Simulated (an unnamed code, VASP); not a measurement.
# Cross-check of Hf32O65 (start site: O_i (6-fold void)) between VASP and the unnamed code

Aim: how closely do two programs agree when they are given the same cell, functional and k mesh? The cell is taken from a series of runs on this material, whose earlier steps may have relaxed, scaled, displaced or heated it; both programs get it as it stands.

Method: plane waves, with VASP 6.6.1 beside it; HSE06, in the unnamed code.

**1. The starting structure**

The cell holds 97 atoms: 32 Hf and 65 O. Its edges and angles: a = 10.229 Å, b = 10.363 Å, c = 10.593 Å, α = 90.0°, β = 99.5°, γ = 90.0°. It derives from HfO2 (HfO2 (P2_1/c)). Nearest the centre at fractional (0.461, 0.238, 0.001): O97 at 1.41 Å, O80 at 1.99 Å, Hf3 at 2.06 Å, O69 at 2.09 Å, O47 at 2.22 Å, O35 at 2.24 Å, Hf21 at 2.60 Å, O38 at 2.71 Å.

**2. VASP: single point, HSE06**

With cell and atoms fixed, the geometry can't cause a difference; cores, projectors, grids and the points listed under the comparison can.

Lines of VASP's logs that name or quote its potential files are left out.

The run reads the wave functions of an earlier VASP run, which isn't shown here.

Input file INCAR:

```
SYSTEM = Hf32O65
PREC = Accurate
ENCUT = 520
EDIFF = 1E-06
NELM = 100
ISMEAR = 0
SIGMA = 0.01
LREAL = Auto
ALGO = Normal
LHFCALC = .TRUE.
AEXX = 0.25
GGA = PE
HFSCREEN = 0.208
LASPH = .TRUE.
NBANDS = 422
PRECFOCK = Fast
LORBIT = 11
LWAVE = .FALSE.
LCHARG = .FALSE.
ISIF = 2
```

Input file POSCAR:

```
Hf32O65
1.0
   10.2294504898      0.0000000000      0.0087819208
    0.0000000000     10.3626286749      0.0000000000
   -1.7504376039      0.0000000000     10.4476751421
Hf O
32 65
Direct
    0.1362000000      0.2271800000      0.3536600000
    0.3624900000      0.4755300000      0.3931300000
    0.3593500000      0.2630800000      0.1518900000
    0.1366800000      0.0180400000      0.1024400000
    0.1381700000      0.2266700000      0.8535400000
    0.3590000000      0.4766800000      0.8912400000
    0.3619700000      0.2696100000      0.6422100000
[... 4 atom lines left out ...]
    0.1404100000      0.5192500000      0.1022800000
[... 1 atom line left out ...]
    0.3621500000      0.9782600000      0.8946500000
[... 2 atom lines left out ...]
    0.6383400000      0.2239300000      0.3556900000
[... 1 atom line left out ...]
    0.8618600000      0.2696000000      0.1440400000
    0.6381700000      0.0197300000      0.1040900000
    0.6379200000      0.2286400000      0.8513400000
[... 6 atom lines left out ...]
    0.6392700000      0.5209800000      0.1048200000
[... 5 atom lines left out ...]
    0.2745700000      0.1181200000      0.2595600000
    0.2741000000      0.1276700000      0.0105300000
    0.2207600000      0.3752300000      0.2399700000
    0.0343700000      0.1646800000      0.1712400000
    0.4402100000      0.4619800000      0.1292500000
    0.4613600000      0.3202800000      0.3356300000
[... 1 atom line left out ...]
    0.2276200000      0.3705000000      0.9887900000
    0.2763200000      0.1200000000      0.7599200000
[... 1 atom line left out ...]
    0.2234300000      0.3768000000      0.7380100000
[... 1 atom line left out ...]
    0.4644200000      0.4161000000      0.5742800000
    0.4671400000      0.3370400000      0.8157600000
    0.0335700000      0.0815300000      0.9209600000
[... 2 atom lines left out ...]
    0.2734300000      0.6321700000      0.0055900000
[... 2 atom lines left out ...]
    0.4635100000      0.9177600000      0.0760500000
[... 2 atom lines left out ...]
    0.2230500000      0.8719800000      0.9870900000
    0.2759400000      0.6181500000      0.7578000000
[... 1 atom line left out ...]
    0.2240600000      0.8766200000      0.7376400000
[... 2 atom lines left out ...]
    0.4645300000      0.8312600000      0.8272300000
[... 2 atom lines left out ...]
    0.7768400000      0.1198100000      0.2601400000
    0.7751700000      0.1271100000      0.0101600000
    0.7205700000      0.3761100000      0.2372300000
    0.5322200000      0.1568300000      0.1793600000
[... 2 atom lines left out ...]
    0.5362600000      0.0767600000      0.4233400000
    0.7284100000      0.3700700000      0.9865000000
    0.7754900000      0.1193600000      0.7602400000
[... 1 atom line left out ...]
    0.7250000000      0.3771000000      0.7366100000
    0.5346500000      0.1638600000      0.6700900000
[... 2 atom lines left out ...]
    0.5335200000      0.0858400000      0.9227000000
[... 3 atom lines left out ...]
    0.7258000000      0.8784000000      0.2394900000
    0.5439700000      0.6792900000      0.1670800000
[... 3 atom lines left out ...]
    0.7227200000      0.8689800000      0.9884400000
[... 6 atom lines left out ...]
    0.5321000000      0.5803800000      0.9253700000
    0.4867100000      0.3661100000      0.0431800000
```

Input file KPOINTS:

```
Automatic mesh
0
Gamma
1 1 1
0 0 0
```

The projector-augmented-wave data sets are Hf_pv and O (PBE family, release 64).

On the command line:

```bash
$ export OMP_NUM_THREADS=3
$ mpirun -np 1 vasp_gam
```

Numbers of over 12 decimals in the logs are rounded to 6 here.

The log of the run:

```text
[banner, memory and clock lines left out]
running    1 mpi-ranks, on    1 nodes
[...]
Offloading initialized ...    1 GPUs detected
[...]
LDA part: xc-table for (Slater+PW92), standard interpolation
 found WAVECAR, reading the header
 POSCAR, INCAR and KPOINTS ok, starting setup
[...]
reading WAVECAR
 the WAVECAR file was read successfully
 initial charge from wavefunction
 entering main loop
       N       E                     dE             d eps       ncg     rms          rms(c)
DAV:   1    -0.117366567992E+04   -0.11737E+04   -0.25461E+01   888   0.936E+00    0.133E+01
DAV:   2    -0.117366288490E+04    0.27950E-02   -0.12967E+00   952   0.212E+00    0.797E+00
DAV:   3    -0.117349330622E+04    0.16958E+00   -0.46828E-01   952   0.112E+00    0.627E+00
DAV:   4    -0.117347825276E+04    0.15053E-01   -0.87275E-02   944   0.482E-01    0.513E+00
[...]
DAV:  14    -0.117346837413E+04   -0.18857E-05   -0.22959E-07   512   0.949E-04    0.323E-02
DAV:  15    -0.117346837524E+04   -0.11103E-05   -0.10231E-07   498   0.700E-04    0.189E-02
DAV:  16    -0.117346837588E+04   -0.63892E-06   -0.48556E-08   512   0.474E-04
   1 F= -.11734684E+04 E0= -.11734684E+04  d E =-.227650E-22
```

From OUTCAR (step 2):

```text
  FREE ENERGIE OF THE ION-ELECTRON SYSTEM (eV)
  ---------------------------------------------------
  free  energy   TOTEN  =     -1173.4683758783 eV

  energy  without entropy=    -1173.4683758783  energy(sigma->0) =    -1173.46837588
```

Harder data sets than Hf_pv exist (the GW ones), and pressures, volumes and forces can shift noticeably with them.

**3. The unnamed code: single point, HSE06**

The unnamed code runs on its PAW soft_1 files.

The same cell, functional and mesh now go to the unnamed code.

Input file input.yaml:

```yaml
crystal:
  checkpoint: "../q0.relax.run"
  host: checkpoint
basis:
  ecutwfc: 420
  xc_grid: 2
hamiltonian:
  xc: hse06
  pseudopotentials: { kind: paw, paw: { folder: soft_1 } }
kpoints:
  mp_grid: { grid: [1, 1, 1] }
scf:
  occupations: { method: fixed }
  max_iter: 60
output:
  forces: true
  charged_corrections:
    epsilon: [[5.04, 0.0, 0.14], [0.0, 5.06, 0.0], [0.14, 0.0, 4.74]]
    static_epsilon: [[21.35, 0.0, 1.58], [0.0, 19.46, 0.0], [1.58, 0.0, 15.71]]
    defect_position: [0.460552, 0.238445, 0.001175]
  eigenvalues: true
  eigenstates: { localisation: true }
checkpoint:
  write: "../q0.hyb.run"
  compress: false
  write_wavefunctions: false
  write_every: 100000
```

On the command line:

```bash
$ dft run input.yaml --threads 32 --pin off --max-ram 131891MiB --backend cuda --events-out ev --progress --plain --runs-dir out
```

The log of the run:

```text
crystal.checkpoint: the structure is that of <dir>, a `relax` run, at its step 24: its result, under r2scan at a charge of 0 e; 97 atoms read, 0 with a starting moment; this deck's functional is hse06; no density is read with it (checkpoint.read); crystal.structure_sha256 for this input is
exact exchange: scf.exx.singularity resolves to wigner_seitz, which cuts the screened interaction at the faces of the exchange supercell's Wigner-Seitz cell, so that each pair interacts once, at the shortest of its separations (the periodic images that this leaves out come, for a point-like exchange hole, to about 0.005 eV on a filled level). The cut falls within the interaction's reach, and what an exchange supercel
Engine: dft, aarch64-unknown-linux-gnu
Pseudopotentials: kind: paw
Pseudopotential: Hf, paw, valence charge 26, recommended cutoff 420 eV (normal), soft_1/Hf.paw
Pseudopotential: O, paw, valence charge 6, recommended cutoff 420 eV (normal), soft_1/O.paw
Functional definition: HSE06
  parameter a = 0.25
  parameter omega = 0.11/bohr
  exchange = pbe_x - a*pbe_x_sr(omega) + a*exact_x_sr(omega)
  correlation = pbe_c
davidson cushion auto → on  (no smearing: the cushion is to keep the highest requested band from converging to the state above it; pin scf.eigensolver.cushion to override)
[...]
Crystal: 97 atoms, lattice volume = 1107.655 Å³
Basis set: ecut = 420 eV, 21675 PW (Γ), exchange–correlation on 144×144×144 points (8 copies of the dense FFT grid, shifted against one another)
Bands: 734, of which v1, the nominal top of the filled ones, is band 611 counted from 1 (610 counted from 0)
Symmetry: 1 space group operations
Space group: P1 (ITA 1), of the structure as read, at distance tolerance 1.0e-4 Å
k-points: 1
Non-local potential: Hf, projectors of the file, l = 0: 3, l = 1: 2, l = 2: 2, l = 3: 3
Non-local potential: O, projectors of the file, l = 0: 2, l = 1: 2, l = 2: 1
PAW form: soft (Blöchl's): semilocal exchange-correlation on the pseudo side does not see the compensation charge
PAW frozen core: Hf, regenerated for the run's functional, and the local potential with it (the file was generated under x = pbe(κ = 0.804, μ = 0.219515), c = pbe(β = 0.066725))
PAW frozen core: O, regenerated for the run's functional, and the local potential with it (the file was generated under x = pbe(κ = 0.804, μ = 0.219515), c = pbe(β = 0.066725))
PAW one-centre angular grid: Hf, 590 points (default); XC on 64 Gauss nodes
PAW one-centre angular grid: O, 110 points (default); XC on 96 Gauss nodes
Initial density: superposition of atomic densities (chi_scale 0.1, normalization cell, long waves kept (reshape's long-wave potential 0.28 eV rms))
Initial wavefunctions: pseudopotential atomic-orbital guess
[...]
Functional: x = pbe(κ = 0.804, μ = 0.219515), c = pbe(β = 0.066725), warm-up for x = pbe(κ = 0.804, μ = 0.219515) + 0.25 (exact − pbe) at short range (hse, ω = 0.207870 Å⁻¹), c = pbe(β = 0.066725); HSE06 as pw.x's `hse` composes it (authors' and Libxc's form: `xc: wpbeh`)
SCF iter   1: F=—  HF=-540187.210552 eV  |Δ(HF+E_count)|=         —  Δρ=9.28e-2  dr2=9.63e1  Hψ=2958  reapply=1
preconditioner: auto → none  [insulator: Δε(μ)=0.102 eV  Ē_g=19.189 eV  n_scr=414 (ndim 8)  ℏωp=38.0 eV  f_vac=0.007]
SCF iter   2: F=—  HF=-540179.907458 eV  |Δ(HF+E_count)|=    7.30e0  Δρ=8.37e-2  dr2=1.26e2  Hψ=2141
[...]
SCF iter   9: F=-540163.399209 eV  HF=-540163.400109 eV  |Δ(HF+E_count)|=   1.02e-3  Δρ=4.16e-4  dr2=1.40e-3  Hψ=2075
SCF 1 stopped early in 9 iterations: F = -540163.399209 eV  dr2 = 1.40e-3
  greatest PAW one-centre occupation: 0.999 electrons in one spin orbital (limit 2), on the Hf atom at site 3 (counted from 0), in its partial waves of l = 0
[...]
Exchange kernel: α = 0.2500, screened, ω = 0.2079 Å⁻¹, Wigner–Seitz truncation, v(0) = 922.9908 eV·Å³, q-mesh 1×1×1, nearest image of the exchange supercell L = 10.23 Å, pair-density grid 50×50×50, without the augmentation charges, whose exchange is taken in its separable form (sized by the pseudopotential files, 72×72×72 at the most), smooth part of the exact exchange by density-matrix convolution of real orbitals (
Frozen-core exchange: fock
SCF iter   1: F=—  HF=-540168.824670 eV  |Δ(HF+E_count)|=         —  Δρ=1.12e-2  dr2=1.51e0  Hψ=4676  reapply=1
preconditioner: auto → none  [insulator: Δε(μ)=5.860 eV  Ē_g=21.576 eV  n_scr=414 (ndim 8)  ℏωp=38.0 eV  f_vac=0.075]
SCF iter   2: F=—  HF=-540167.132151 eV  |Δ(HF+E_count)|=    1.69e0  Δρ=7.95e-3  dr2=4.23e-1  Hψ=3084
[...]
SCF iter   9: F=-540167.599035 eV  HF=-540167.599037 eV  |Δ(HF+E_count)|=   3.95e-4  Δρ=3.83e-5  dr2=3.88e-5  Hψ=1789
SCF 2 stopped early in 9 iterations: F = -540167.599035 eV  dr2 = 3.88e-5
  Residual-converged pass: ⟨swp⟩=4.0  Hψ=2718  notcnv=0  max |occ|·‖R‖ = 4.3e-6 eV (tolerance 6.7e-6 eV)  dr2=3.88e-5  dr2_onsite=5.76e-6  max |Δocc| = 0.0e0
  greatest PAW one-centre occupation: 1.001 electrons in one spin orbital (limit 2), on the Hf atom at site 3 (counted from 0), in its partial waves of l = 0
hybrid outer 1: dexx = +6.200e-1 eV, tail = 1.52e-2 eV
[...]
Exchange kernel: α = 0.2500, screened, ω = 0.2079 Å⁻¹, Wigner–Seitz truncation, v(0) = 922.9908 eV·Å³, q-mesh 1×1×1, nearest image of the exchange supercell L = 10.23 Å, pair-density grid 50×50×50, without the augmentation charges, whose exchange is taken in its separable form (sized by the pseudopotential files, 72×72×72 at the most), smooth part of the exact exchange by density-matrix convolution of real orbitals (
Frozen-core exchange: fock
SCF iter   1: F=—  HF=-540167.567951 eV  |Δ(HF+E_count)|=         —  Δρ=1.70e-4  dr2=2.26e-4  Hψ=1615
[...]
SCF iter   7: F=-540167.568077 eV  HF=-540167.568077 eV  |Δ(HF+E_count)|=   8.75e-8  Δρ=1.57e-6  dr2=4.13e-8 sched 4.19e-12)  Hψ=1973
SCF 3 converged in 7 iterations: F = -540167.568077 eV  dr2 = 4.13e-8
  Residual-converged pass: ⟨swp⟩=3.0  Hψ=1503  notcnv=0  max |occ|·‖R‖ = 3.1e-6 eV (tolerance 3.1e-6 eV)  dr2=4.15e-8  dr2_onsite=1.57e-9  max |Δocc| = 0.0e0
[...]
hybrid outer 2: dexx = +6.688e-5 eV, tail = 1.69e-6 eV, Δε = 8.59e-3 eV (about 2.21e-4 eV left of the loop's levels), ΔF = 1.89e-2 eV/Å (tail 3.96e-3)
[...]
Frozen-core exchange: fock
SCF iter   1: F=—  HF=-540167.568068 eV  |Δ(HF+E_count)|=         —  Δρ=3.23e-6  dr2=1.39e-7  Hψ=1788
[...]
SCF iter   2: F=—  HF=-540167.568068 eV  |Δ(HF+E_count)|=   1.27e-8  Δρ=1.44e-6  dr2=4.76e-8 sched 1.00e-11)  Hψ=2174
SCF iter   3: F=—  HF=-540167.568068 eV  |Δ(HF+E_count)|=   8.15e-9  Δρ=6.46e-7  dr2=5.64e-9 sched 2.58e-12)  Hψ=1619
SCF iter   4: F=—  HF=-540167.568068 eV  |Δ(HF+E_count)|=   3.60e-8  Δρ=5.94e-7  dr2=3.35e-9 sched 1.00e-12)  Hψ=1853
SCF iter   5: F=-540167.568068 eV  HF=-540167.568068 eV  |Δ(HF+E_count)|=  9.31e-10  Δρ=1.62e-7  dr2=1.94e-10 sched 1.00e-12)  Hψ=1619
SCF 4 converged in 5 iterations: F = -540167.568068 eV  dr2 = 1.94e-10
[...]
hybrid outer 3: dexx = +3.684e-8 eV, tail = 2.71e-9 eV, Δε = 1.99e-4 eV (about 1.16e-5 eV left of the loop's levels), ΔF = 2.37e-4 eV/Å (tail 1.47e-4)
hybrid SCF converged: 3 outer / 21 inner (+9 warm-up), last move |dexx| = 3.68e-8 eV, tail = 2.71e-9 eV
Stability not checked: this state was not tested for a lower state beside it, because the functional holds exact exchange (a hybrid, or Hartree-Fock), whose exchange loop this test does not read (fock_operator; see scf.lower_state_search)
Free energy (F): -540167.568068 eV
Frozen-core exchange: fock
Harris-Foulkes:  -540167.568068 eV  (|F-HF|=0.00e0)
Internal energy: -540167.568068 eV  (E = F + TS)
E sigma→0 (E₀):  -540167.568068 eV
Fermi energy:    12.022058 eV
--- Per-component energies (eV) ---
  E_band       = -4413.227414
  E_kinetic    = 23913.696804
  E_local      = -235743.138985  (includes V_loc(G=0)·N_el)
  E_nonlocal   = 4916.975869
  E_hartree    = 112023.503802
  E_xc         = -10468.763576
  E_vxc        = -11150.462237  (∫ρ·V_xc dr)
  E_exx        = -4966.346276  (= α·E_x^exact, valence–valence)
  E_paw        = -254340.374192  (= ΣΔE_a)
  E_vpaw       = -464.670038  (= ΣTr[D̂ρ^β])
  E_aug_tail   = 0.052208  (compensation charges beyond the density's cutoff)
  E_ewald      = -175538.312275
  E_core_change = 35.138545  (= ΣΔE_core)
  E_smearing   = -0.000000  (= −TS)
  E_closure    = 0.000009  (closes the sum)
  Σ components = -540167.568068   (vs F -540167.568068, Δ=0.00e0)
--- Forces (eV/Å), atoms counted from 1 ---
  atom   1  Hf    -0.05644408     0.00951402    -0.06273531
  atom   2  Hf     0.05607461     0.00072589     0.06454705
  atom   3  Hf     0.06883775     0.00782165     0.05167709
  atom   4  Hf    -0.05951319    -0.00795868    -0.06097101
  atom   5  O      0.06081844    -0.00045664     0.02056412
  atom   6  O     -0.06498435     0.00512566    -0.01984634
  [... 91 more lines of this table ...]
  max |Σ_I F_I| component: 1.27e-5 eV/Å
--- Band table (eV) ---
  k-point 0: bands = ["-51.2584", "-51.2348", "-51.1781", "-51.0723", "-51.0349", "-51.0332", "-51.0231", "-51.0206", "-51.0185", "-51.0128", "-51.0109", "-51.0102", "-51.0087", "-51.0072", "-51.0057"
```

The job ended after 14 s (1 × NVIDIA GB200 with 32 threads of Arm Neoverse V2, shared host; peak memory 2.5 GiB).

Reading the cycles: dr2 is the Hartree energy of the density residual (eV), the measure of convergence; HF is the Harris–Foulkes estimate of the energy, which meets the free energy F at convergence.

**4. Side by side**

Known differences besides the potentials themselves: exact exchange at q = 0 is treated differently, which shows on coarse meshes; VASP keeps PBE cores, the unnamed code makes them for the functional; fixed occupations in the unnamed code, narrow Gaussian smearing in VASP; the data sets hold 1222 valence electrons in the unnamed code (on its PAW soft_1 files) and 710 in VASP; the cutoff is 420 eV in the unnamed code and 520 eV in VASP (PREC = Accurate, projectors in real space); VASP takes a coarser grid for exact exchange (PRECFOCK = Fast). Total energies have different zeros and are not compared.

Compared:

| quantity | unnamed code | VASP | difference |
| --- | --- | --- | --- |
| gap on the k mesh (eV) | 5.703 | 5.617 | +0.086 |

Forces on 7 of the 97 atoms, those with the largest forces and the largest differences (eV/Å; atoms numbered as in POSCAR):

| atom | unnamed code x, y, z | VASP x, y, z |
| --- | --- | --- |
| Hf7 | 0.071, -0.001, 0.069 | 0.163, 0.061, 0.144 |
| Hf10 | 0.062, 0.006, 0.062 | 0.146, -0.047, 0.136 |
| Hf17 | -0.066, 0.001, -0.064 | -0.162, -0.069, -0.120 |
| Hf24 | -0.062, -0.007, -0.066 | -0.151, 0.040, -0.143 |
| Hf25 | -0.056, 0.005, -0.067 | -0.142, -0.032, -0.156 |
| O38 | 0.293, -0.491, -0.428 | 0.246, -0.331, -0.266 |
| O97 | -0.330, 0.484, 0.430 | -0.302, 0.339, 0.238 |

The forces differ by 51 meV/Å r.m.s., which is 53.4 % of the r.m.s. force of 0.095 eV/Å (both taken over all components). A gap on the mesh is an upper bound, since the band edges may lie between its points; neither run holds spin-orbit coupling, which can move the band edges of a compound of Hf.

**5. Outcome**

| Quantity | Value |
| --- | --- |
| r.m.s. force difference (single point, HSE06) | 51 meV/Å |
| difference in gap on the k mesh (single point, HSE06) | 0.086 eV |

The r.m.s. force difference is 51 meV/Å (single point, HSE06), beyond the 12 meV/Å picked in this series as the mark of a large difference. The data sets hold unlike numbers of valence electrons (1222 in the unnamed code and 710 in VASP), so part of the differences may come from the potentials. By the marks of this series, far apart in the single point, HSE06 pair: the r.m.s. force difference, 51 meV/Å and the difference in gap on the k mesh, 0.086 eV. What causes the difference of the single point, HSE06 pair stays open here. How closely two codes agree says nothing of how well the functional describes the real material.

[Lines on the potential files, build, host, timing and source positions are cut from VASP's logs without a mark.]

[Logs are printed without paths, hosts, clocks, repeated set-up lines and the standing remarks that a program may print on its own settings, such as how far it seeks lower states.]

[Hosts, paths, dates, database ids (printed as entryN), source tags and the programs' standing remarks are cut or masked in the printed files.]

[VASP runs that did not converge can be left out without a line of their own.]
